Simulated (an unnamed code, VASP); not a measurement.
# CdF2: VASP beside the unnamed code, part 2 of 3

Wanted: the spread between two codes on one cell, functional and k mesh. The cell is taken from a series of runs on this material, whose earlier steps may have relaxed, scaled, displaced or heated it; both programs get it as it stands.

VASP 6.6.1 and the unnamed code.

So far: Set-up; VASP: zone-centre phonons, PBE.

## (2) VASP: zone-centre phonons, PBE (continued)

Level of this step: PBE; plane waves and PAW (Cd, F) (VASP).

From OUTCAR (step 2):

```text
ion  position               nearest neighbor table
   1  0.000  0.000  0.000-   3 2.36   3 2.36   3 2.36   2 2.36   2 2.36   2 2.36   3 2.36   2 2.36

  LATTYP: Found a face centered cubic cell.
 ALAT       =     5.4539304898

 Subroutine GETGRP returns: Found 48 space group operations
 (whereof 48 operations were pure point group operations)

The static configuration has the point symmetry O_h .

 Found     29 irreducible k-points:

   k-points           NKPTS =     29   k-points in BZ     NKDIM =     29   number of bands    NBANDS=     19

   dimension x,y,z NGX =    32 NGY =   32 NGZ =   32
   dimension x,y,z NGXF=    64 NGYF=   64 NGZF=   64

   ENCUT  =  600.0 eV  44.10 Ry    6.64 a.u.   7.70  7.70  7.70*2*pi/ulx,y,z

   NELECT =      26.0000    total number of electrons

 k-points in reciprocal lattice and weights: Automatic mesh
   0.00000000  0.00000000  0.00000000       0.002
   0.12500000  0.00000000  0.00000000       0.016
   0.25000000  0.00000000  0.00000000       0.016
   0.37500000  0.00000000  0.00000000       0.016
   0.50000000  0.00000000  0.00000000       0.008
   0.12500000  0.12500000  0.00000000       0.012
   0.25000000  0.12500000  0.00000000       0.047
   0.37500000  0.12500000  0.00000000       0.047
   0.50000000  0.12500000  0.00000000       0.047
[...]
-0.37500000  0.50000000  0.12500000       0.023
  -0.25000000  0.50000000  0.25000000       0.012

 average (electrostatic) potential at core
       1 -39.3626       2 -78.0732       3 -78.0732

  Total        0.4735222      0.4735222      0.4735222      0.0000000      0.0000000      0.0000000
  in kB       18.7060532     18.7060532     18.7060532      0.0000000      0.0000000      0.0000000
  external PRESSURE =      18.7060532 kB  Pullay stress =       0.0000000 kB

  energy-cutoff  :      600.00
  volume of cell :       40.56
      direct lattice vectors                 reciprocal lattice vectors
     0.000000000  2.726965245  2.726965245    -0.183354005  0.183354005  0.183354005
     2.726965245  0.000000000  2.726965245     0.183354005 -0.183354005  0.183354005
     2.726965245  2.726965245  0.000000000     0.183354005  0.183354005 -0.183354005

 POSITION                                       TOTAL-FORCE (eV/Angst)
 -----------------------------------------------------------------------------------
      0.00000      0.00000      0.00000         0.000000      0.000000      0.000000
      1.36348      1.36348      1.36348         0.000000      0.000000     -0.000000
      4.09045      4.09045      4.09045        -0.000000     -0.000000      0.000000
 -----------------------------------------------------------------------------------
    total drift:                                0.000000     -0.000000      0.000000

 MACROSCOPIC STATIC DIELECTRIC TENSOR (including local field effects in DFT)
 ------------------------------------------------------
           2.810731     0.000000    -0.000000
           0.000000     2.810731    -0.000000
           0.000000     0.000000     2.810731
 ------------------------------------------------------

 PIEZOELECTRIC TENSOR (including local field effects)  for field in x, y, z        (C/m^2)
          XX          YY          ZZ          XY          YZ          ZX
  --------------------------------------------------------------------------------
  x     0.00000     0.00000     0.00000     0.00000     0.00000     0.00000
  y     0.00000     0.00000     0.00000     0.00000     0.00000     0.00000
  z     0.00000     0.00000     0.00000     0.00000     0.00000     0.00000

 BORN EFFECTIVE CHARGES (including local field effects) (in |e|, cummulative output)
 ---------------------------------------------------------------------------------
 ion    1
    1     2.44712     0.00000     0.00000
    2     0.00000     2.44712     0.00000
    3     0.00000     0.00000     2.44712
 ion    2
    1    -1.22356     0.00000     0.00000
    2     0.00000    -1.22356     0.00000
    3     0.00000     0.00000    -1.22356
 ion    3
    1    -1.22356     0.00000     0.00000
    2     0.00000    -1.22356     0.00000
    3     0.00000     0.00000    -1.22356

 Eigenvectors and eigenvalues of the dynamical matrix
 ----------------------------------------------------

   1 f  =    8.847244 THz    55.588875 2PiTHz  295.112300 cm-1    36.589245 meV
             X         Y         Z           dx          dy          dz
      0.000000  0.000000  0.000000    -0.000000    0.000000    0.000000
      1.363483  1.363483  1.363483    -0.005560    0.707085   -0.000000
      4.090448  4.090448  4.090448     0.005560   -0.707085    0.000000

   2 f  =    8.847244 THz    55.588875 2PiTHz  295.112300 cm-1    36.589245 meV
             X         Y         Z           dx          dy          dz
      0.000000  0.000000  0.000000     0.000000   -0.000000   -0.000000
      1.363483  1.363483  1.363483     0.707085    0.005560    0.000000
      4.090448  4.090448  4.090448    -0.707085   -0.005560    0.000000

   3 f  =    8.847244 THz    55.588875 2PiTHz  295.112300 cm-1    36.589245 meV
             X         Y         Z           dx          dy          dz
      0.000000  0.000000  0.000000     0.000000   -0.000000   -0.000000
      1.363483  1.363483  1.363483     0.000000   -0.000000   -0.707107
      4.090448  4.090448  4.090448    -0.000000    0.000000    0.707107

   4 f  =    6.380070 THz    40.087160 2PiTHz  212.816217 cm-1    26.385836 meV
             X         Y         Z           dx          dy          dz
      0.000000  0.000000  0.000000    -0.319744   -0.390406   -0.009917
      1.363483  1.363483  1.363483     0.386705    0.472165    0.011994
      4.090448  4.090448  4.090448     0.386705    0.472165    0.011994

   5 f  =    6.380070 THz    40.087160 2PiTHz  212.816217 cm-1    26.385836 meV
             X         Y         Z           dx          dy          dz
      0.000000  0.000000  0.000000    -0.001714   -0.011414    0.504597
      1.363483  1.363483  1.363483     0.002073    0.013804   -0.610270
      4.090448  4.090448  4.090448     0.002073    0.013804   -0.610270

   6 f  =    6.380070 THz    40.087160 2PiTHz  212.816217 cm-1    26.385836 meV
             X         Y         Z           dx          dy          dz
      0.000000  0.000000  0.000000     0.390528   -0.319694   -0.005905
      1.363483  1.363483  1.363483    -0.472313    0.386645    0.007141
      4.090448  4.090448  4.090448    -0.472313    0.386645    0.007141

   7 f/i=    0.015616 THz     0.098118 2PiTHz    0.520893 cm-1     0.064582 meV
             X         Y         Z           dx          dy          dz
      0.000000  0.000000  0.000000    -0.004201   -0.096972    0.857804
      1.363483  1.363483  1.363483    -0.001737   -0.040090    0.354634
      4.090448  4.090448  4.090448    -0.001737   -0.040090    0.354634

   8 f/i=    0.015616 THz     0.098118 2PiTHz    0.520893 cm-1     0.064582 meV
             X         Y         Z           dx          dy          dz
      0.000000  0.000000  0.000000     0.218056    0.829878    0.094883
      1.363483  1.363483  1.363483     0.090149    0.343089    0.039226
      4.090448  4.090448  4.090448     0.090149    0.343089    0.039226

   9 f/i=    0.015616 THz     0.098118 2PiTHz    0.520893 cm-1     0.064582 meV
             X         Y         Z           dx          dy          dz
      0.000000  0.000000  0.000000     0.835274   -0.217135   -0.020456
      1.363483  1.363483  1.363483     0.345320   -0.089768   -0.008457
      4.090448  4.090448  4.090448     0.345320   -0.089768   -0.008457

 MACROSCOPIC STATIC DIELECTRIC TENSOR IONIC CONTRIBUTION
 ------------------------------------------------------
           5.622811    -0.000000     0.000000
          -0.000000     5.622811    -0.000000
           0.000000    -0.000000     5.622811
 ------------------------------------------------------

 ELASTIC MODULI CONTR FROM IONIC RELAXATION (kBar)
 Direction    XX          YY          ZZ          XY          YZ          ZX
 --------------------------------------------------------------------------------
 XX          -0.0000     -0.0000     -0.0000      0.0000      0.0000      0.0000
 YY          -0.0000     -0.0000     -0.0000      0.0000     -0.0000     -0.0000
 ZZ          -0.0000     -0.0000     -0.0000      0.0000     -0.0000      0.0000
 XY           0.0000      0.0000      0.0000    -43.2287      0.0000      0.0000
 YZ           0.0000     -0.0000     -0.0000      0.0000    -43.2287     -0.0000
 ZX           0.0000     -0.0000      0.0000      0.0000     -0.0000    -43.2287
 --------------------------------------------------------------------------------

 PIEZOELECTRIC TENSOR IONIC CONTR  for field in x, y, z        (C/m^2)
          XX          YY          ZZ          XY          YZ          ZX
  --------------------------------------------------------------------------------
  x     0.00000     0.00000     0.00000    -0.00000     0.00000    -0.00000
  y    -0.00000    -0.00000    -0.00000     0.00000    -0.00000     0.00000
  z    -0.00000    -0.00000    -0.00000     0.00000     0.00000     0.00000
```

[end of part 2 of 3]

[Lines on the potential files, build, host, timing and source positions are cut from VASP's logs without a mark.]

[Logs are printed without paths, hosts, clocks, repeated set-up lines and the standing remarks that a program may print on its own settings, such as how far it seeks lower states.]

[Hosts, paths, dates, database ids (printed as entryN), source tags and the programs' standing remarks are cut or masked in the printed files.]

[VASP runs that did not converge can be left out without a line of their own.]
